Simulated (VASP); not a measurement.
# NaCa3 (P1) in VASP: further runs

Runs on NaCa3. Level: r2SCAN. Tasks: single point.

Program: VASP 6.6.1. These are calculated values, not measurements. Logs are shortened: lines on timing, memory, paths and dates and some standing lists are left out, and cuts for length are marked.

## Step 1: The cell of the first run

The typed cell holds 4 atoms: a = 6.134 Å, b = 6.134 Å, c = 6.134 Å, α = 60.00°, β = 60.00°, γ = 60.00°.

## Step 2: Single point, r2SCAN

Input file POSCAR:

```
NaCa3
1.0
    0.0000000000      4.3373300000      4.3373300000
    4.3373300000      0.0000000000      4.3373300000
    4.3373300000      4.3373300000      0.0000000000
Na Ca
1 3
Direct
    0.0279500000      0.9899900000      0.9993900000
    0.2253600000      0.2475800000      0.2609300000
    0.7192600000      0.7536900000      0.7284800000
    0.4718144341      0.4990455659      0.5566055659
```

Input file INCAR.step1:

```
SYSTEM = NaCa3
PREC     = Accurate       ! precision mode
ENCUT    = 520            ! plane-wave cutoff, eV
ISMEAR   = 1              ! smearing method
SIGMA    = 0.1            ! smearing width, eV
LREAL    = .False.        ! projectors in reciprocal space
LASPH    = .True.         ! aspherical terms in the spheres
NELM     = 80             ! most SCF steps
NBANDS   = 26             ! bands
GGA      = PE             ! functional
ALGO     = Normal         ! electronic algorithm
EDIFF    = 1E-4           ! SCF threshold, eV
LWAVE    = .True.         ! write WAVECAR
LCHARG   = .False.        ! write CHGCAR
```

Input file INCAR.step2:

```
SYSTEM = NaCa3
PREC     = Accurate       ! precision mode
ENCUT    = 520            ! plane-wave cutoff, eV
EDIFF    = 1E-6           ! SCF threshold, eV
ISMEAR   = 1              ! smearing method
SIGMA    = 0.1            ! smearing width, eV
LREAL    = .False.        ! projectors in reciprocal space
LASPH    = .True.         ! aspherical terms in the spheres
NELM     = 80             ! most SCF steps
ALGO     = Normal         ! electronic algorithm
ISIF     = 2              ! what is computed and relaxed
LWAVE    = .False.        ! write WAVECAR
LCHARG   = .True.         ! write CHGCAR
METAGGA  = R2SCAN         ! meta-GGA
LMIXTAU  = .True.       
LELF     = .True.         ! ELF
LVHAR    = .True.       
NBANDS   = 26             ! bands
ISTART   = 1
```

Input file KPOINTS:

```
Automatic mesh
0
Gamma
  3 3 3
  0 0 0
```

Potentials or basis: VASP PAW PBE potentials, release 64 (Na_pv, Ca_sv).

Started as:

```sh
$ cat potpaw_PBE.64/Na_pv/POTCAR potpaw_PBE.64/Ca_sv/POTCAR > POTCAR
$ cp INCAR.step1 INCAR
$ mpirun -np 1 vasp_std > vasp.out
$ cp INCAR.step2 INCAR
$ mpirun -np 1 vasp_std > vasp.out
```

OUTCAR:

```text
SYSTEM = NaCa3
   PREC = Accurate
   ENCUT = 520
   EDIFF = 1E-6
   ISMEAR = 1
   LREAL = .False.
   LASPH = .True.
   NELM = 80
   ISIF = 2
   METAGGA = R2SCAN
   ISTART = 1

 ion  position               nearest neighbor table
   1  0.028  0.990  0.999-
   2  0.225  0.248  0.261-
   3  0.719  0.754  0.728-
   4  0.472  0.499  0.557-

  LATTYP: Found a face centered cubic cell.
 ALAT       =     8.6746600000

  Lattice vectors:

 A1 = (   0.0000000000,   4.3373300000,   4.3373300000)
 A2 = (   4.3373300000,   0.0000000000,   4.3373300000)
 A3 = (   4.3373300000,   4.3373300000,   0.0000000000)

Analysis of symmetry for initial positions (statically):
=====================================================================
 Subroutine PRICEL returns:
 Original cell was already a primitive cell.

 Routine SETGRP: Setting up the symmetry group for a
 face centered cubic supercell.

 Subroutine GETGRP returns: Found  1 space group operations
 (whereof  1 operations were pure point group operations)
 out of a pool of 48 trial point group operations.

The static configuration has the point symmetry C_1 .

Analysis of symmetry for dynamics (positions and initial velocities):
=====================================================================
 Subroutine PRICEL returns:
 Original cell was already a primitive cell.

 Routine SETGRP: Setting up the symmetry group for a
 face centered cubic supercell.

 Subroutine GETGRP returns: Found  1 space group operations
 (whereof  1 operations were pure point group operations)
 out of a pool of 48 trial point group operations.

The dynamic configuration has the point symmetry C_1 .

 Subroutine INISYM returns: Found  1 space group operations
 (whereof  1 operations are pure point group operations),
 and found     1 'primitive' translations

----------------------------------------------------------------------------------------

                                     Primitive cell

  volume of cell :     163.1914

  direct lattice vectors                    reciprocal lattice vectors
     0.000000000  4.337330000  4.337330000    -0.115278293  0.115278293  0.115278293
     4.337330000  0.000000000  4.337330000     0.115278293 -0.115278293  0.115278293
[... 75 lines left out ...]
   LASPH  =      T    aspherical Exc in radial PAW
   ENCUT  =  520.0 eV  38.22 Ry    6.18 a.u.  11.41 11.41 11.41*2*pi/ulx,y,z
   NELM   =     80;   NELMIN=  2; NELMDL=  0     # of ELM steps
   EDIFF  = 0.1E-05   stopping-criterion for ELM
   LREAL  =      F    real-space projection
   EDIFFG = 0.1E-04   stopping-criterion for IOM
   NSW    =      0    number of steps for IOM
   IBRION =     -1    ionic relax: 0-MD 1-quasi-New 2-CG
   NFREE  =      0    steps in history (QN), initial steepest desc. (CG)
   ISIF   =      2    stress and relaxation
   ISYM   =      2    0-nonsym 1-usesym 2-fastsym
   POTIM  = 0.5000    time-step for ionic-motion
   TEBEG  =    0.0;   TEEND  =   0.0 temperature during run
   PSTRESS=    0.0 pullay stress
   NELECT =      37.0000    total number of electrons
   NUPDOWN=      -1.0000    fix difference up-down
   EMIN   =  10.00;   EMAX   =-10.00  energy-range for DOS
   EFERMI =   0.00;   METHOD = LEGACY
   ISMEAR =     1;   SIGMA  =   0.10  broadening in eV -4-tet -1-fermi 0-gaus
   EFERMI_NEDOS =   21; number of points for ismear=-14 and -15
   IALGO  =     38    algorithm
   IMIX   =      4    mixing-type and parameters
     AMIX     =   0.40;   BMIX     =  1.00
     AMIX_MAG =   1.60;   BMIX_MAG =  1.00
  volume/ion in A,a.u.               =      40.80       275.32
  Fermi-wavevector in a.u.,A,eV,Ry     =   0.998258  1.886435 13.558473  0.996520
  Thomas-Fermi vector in A             =   2.130470
   LORBIT       =      0    0 simple, 1 ext, 2 COOP (PROOUT), +10 PAW based schemes
   METAGGA = R2SCAN    functional components
   LHFCALC =     F    Hartree Fock is set to
   AEXX    =    0.0000 exact exchange contribution
   IVDW    =     0    specifies the selected vdW correction
   LEPSILON=     F    determine dielectric tensor
   LRPA    =     F    only Hartree local field effects (RPA)
 non-spin polarized calculation
 Methfessel and Paxton  Order N= 1 SIGMA  =   0.10
  energy-cutoff  :      520.00
  volume of cell :      163.19
 maximum number of plane-waves:      4477
 NGX is ok and might be reduce to    48
   NGX = 23   NGY = 23   NGZ = 23

 number of electron      36.9999999 magnetization

 Free energy of the ion-electron system (eV)
  ---------------------------------------------------
  ext. energy  EPLUGINS =         0.00000000
  ---------------------------------------------------
  free energy    TOTEN  =       -23.83049406 eV

  energy without entropy =      -23.81984714  energy(sigma->0) =      -23.82694509

 E-fermi :   1.7470     XC(G=0):  -7.9531

 val. band max:        1.5977796256   @ k =   0.3333  -0.3333  -0.3333
 cond. band min:       1.7665809141   @ k =   0.3333   0.0000   0.3333
 fundamental gap:      0.1688012885
 Fermi energy:         1.7469933546

 k-point     1 :       0.0000    0.0000    0.0000
  band No.  band energies     occupation
      1     -42.2898      2.00000
      2     -42.2827      2.00000
      3     -42.1700      2.00000
      4     -23.7159      2.00000
      5     -23.7100      2.00000
      6     -23.7069      2.00000
[... 395 lines left out ...]
     25       3.8496      0.00000
     26       4.0591      0.00000

------------------------ aborting loop because EDIFF is reached ----------------------------------------

  FORCE on cell =-STRESS in cart. coord.  units (eV):
  Direction    XX          YY          ZZ          XY          YZ          ZX
  --------------------------------------------------------------------------------------
  -------------------------------------------------------------------------------------
  Total        0.8516658      0.5429448      1.0782111      0.2724251      0.1623353      0.3027255
  in kB        8.3614657      5.3305115     10.5856368      2.6746088      1.5937723      2.9720912
  external PRESSURE =       8.0925380 kB  Pullay stress =       0.0000000 kB

 VOLUME and BASIS-vectors are now :
 -----------------------------------------------------------------------------
  energy-cutoff  :      520.00
  volume of cell :      163.19
      direct lattice vectors                 reciprocal lattice vectors
     0.000000000  4.337330000  4.337330000    -0.115278293  0.115278293  0.115278293
     4.337330000  0.000000000  4.337330000     0.115278293 -0.115278293  0.115278293
     4.337330000  4.337330000  0.000000000     0.115278293  0.115278293 -0.115278293

 POSITION                                       TOTAL-FORCE (eV/Angst)
 -----------------------------------------------------------------------------------
      8.62860      4.45591      4.41514         0.079500     -0.287198     -0.215488
      2.20558      2.10920      2.05130         0.196698      0.259701      0.013509
      6.42866      6.27933      6.38867         0.378583      0.664928      0.311776
      4.57871      4.46060      4.21094        -0.654780     -0.637431     -0.109796
 -----------------------------------------------------------------------------------
    total drift:                               -0.003066     -0.012239      0.003864

  FREE ENERGIE OF THE ION-ELECTRON SYSTEM (eV)
  ---------------------------------------------------
  free  energy   TOTEN  =       -23.8304940600 eV

  energy  without entropy=      -23.8198471444  energy(sigma->0) =      -23.82694509
```

Wall time 2.2 min (1 thread of Intel Xeon 6975P-C (Granite Rapids), shared host); peak memory 0.36 GiB.

What came out:

```yaml
Free_energy: -23.8305 eV
Pressure: 0.8 GPa
Largest_force: 0.920 eV/Å
```

Forces on the atoms (eV/Å):
```
Na   0.080 -0.287 -0.215
Ca   0.197  0.260  0.014
Ca   0.379  0.665  0.312
Ca  -0.655 -0.637 -0.110
```

Caveat: the k points lie up to 0.42 Å⁻¹ apart; the PAW data sets were made with another functional, which shifts forces and pressure a little.

## Step 3: Single point, r2SCAN

Edit POSCAR of step 2 so:

```diff
@@ -11,2 +11,2 @@
     0.7192600000      0.7536900000      0.7284800000
-    0.4718144341      0.4990455659      0.5566055659
+    0.4764255659      0.4944344341      0.5519944341
```

Input file INCAR.step1:

```
PREC     = Accurate       # precision mode
ENCUT    = 520            # plane-wave cutoff, eV
ISMEAR   = 1              # smearing method
SIGMA    = 0.1            # smearing width, eV
LREAL    = F              # projectors in reciprocal space
LASPH    = T              # aspherical terms in the spheres
NELM     = 100            # most SCF steps
NBANDS   = 26             # bands
GGA      = PE             # functional
ALGO     = Normal         # electronic algorithm
EDIFF    = 1E-4           # SCF threshold, eV
LWAVE    = T              # write WAVECAR
LCHARG   = F              # write CHGCAR
```

Input file INCAR.step2:

```
PREC     = Accurate       # precision mode
ENCUT    = 520            # plane-wave cutoff, eV
EDIFF    = 1E-6           # SCF threshold, eV
ISMEAR   = 1              # smearing method
SIGMA    = 0.1            # smearing width, eV
LREAL    = F              # projectors in reciprocal space
LASPH    = T              # aspherical terms in the spheres
NELM     = 100            # most SCF steps
ALGO     = Normal         # electronic algorithm
ISIF     = 2              # what is computed and relaxed
LWAVE    = F              # write WAVECAR
LCHARG   = T              # write CHGCAR
METAGGA  = R2SCAN         # meta-GGA
LMIXTAU  = T            
LELF     = T              # ELF
LVHAR    = T            
NBANDS   = 26             # bands
ISTART   = 1
```

Input file KPOINTS:

```
Automatic mesh
0
Gamma
  3 3 3
```

Potentials or basis: VASP PAW PBE potentials, release 64 (Na_pv, Ca_sv).

Started as:

```sh
$ cat potpaw_PBE.64/Na_pv/POTCAR potpaw_PBE.64/Ca_sv/POTCAR > POTCAR
$ cp INCAR.step1 INCAR
$ mpirun -np 1 vasp_std > vasp.out
$ cp INCAR.step2 INCAR
$ mpirun -np 1 vasp_std > vasp.out
```

Wall time 2.2 min (1 thread of Intel Xeon 6975P-C (Granite Rapids), shared host); peak memory 0.36 GiB.

It converged, with:

| Property | Result |
| --- | --- |
| Free energy | -23.8547 eV |
| Pressure | 0.8 GPa |
| Largest force | 0.846 eV/Å |

Forces in eV/Å, atoms in the order of the input:
```
Na   0.075 -0.287 -0.216
Ca   0.150  0.257  0.028
Ca   0.331  0.660  0.285
Ca  -0.557 -0.630 -0.096
```

Stress tensor (GPa, compression positive):
```
0.86 0.23 0.29
0.23 0.47 0.17
0.29 0.17 0.99
```

Levels at points of the mesh, in eV from the Fermi level:
| k point | band 15 | band 16 | band 17 | band 18 | band 19 | band 20 | band 21 | band 22 | band 23 | band 24 |
| --- | --- | --- | --- | --- | --- | --- | --- | --- | --- | --- |
| (0.00, 0.00, 0.00) | -24.00 | -4.26 | 0.33 | 0.38 | 0.41 | 0.48 | 0.55 | 0.86 | 0.87 | 0.89 |

Caveat: the k points lie up to 0.42 Å⁻¹ apart; the PAW data sets were made with another functional, which shifts forces and pressure a little.

[end of part 1 of 2]
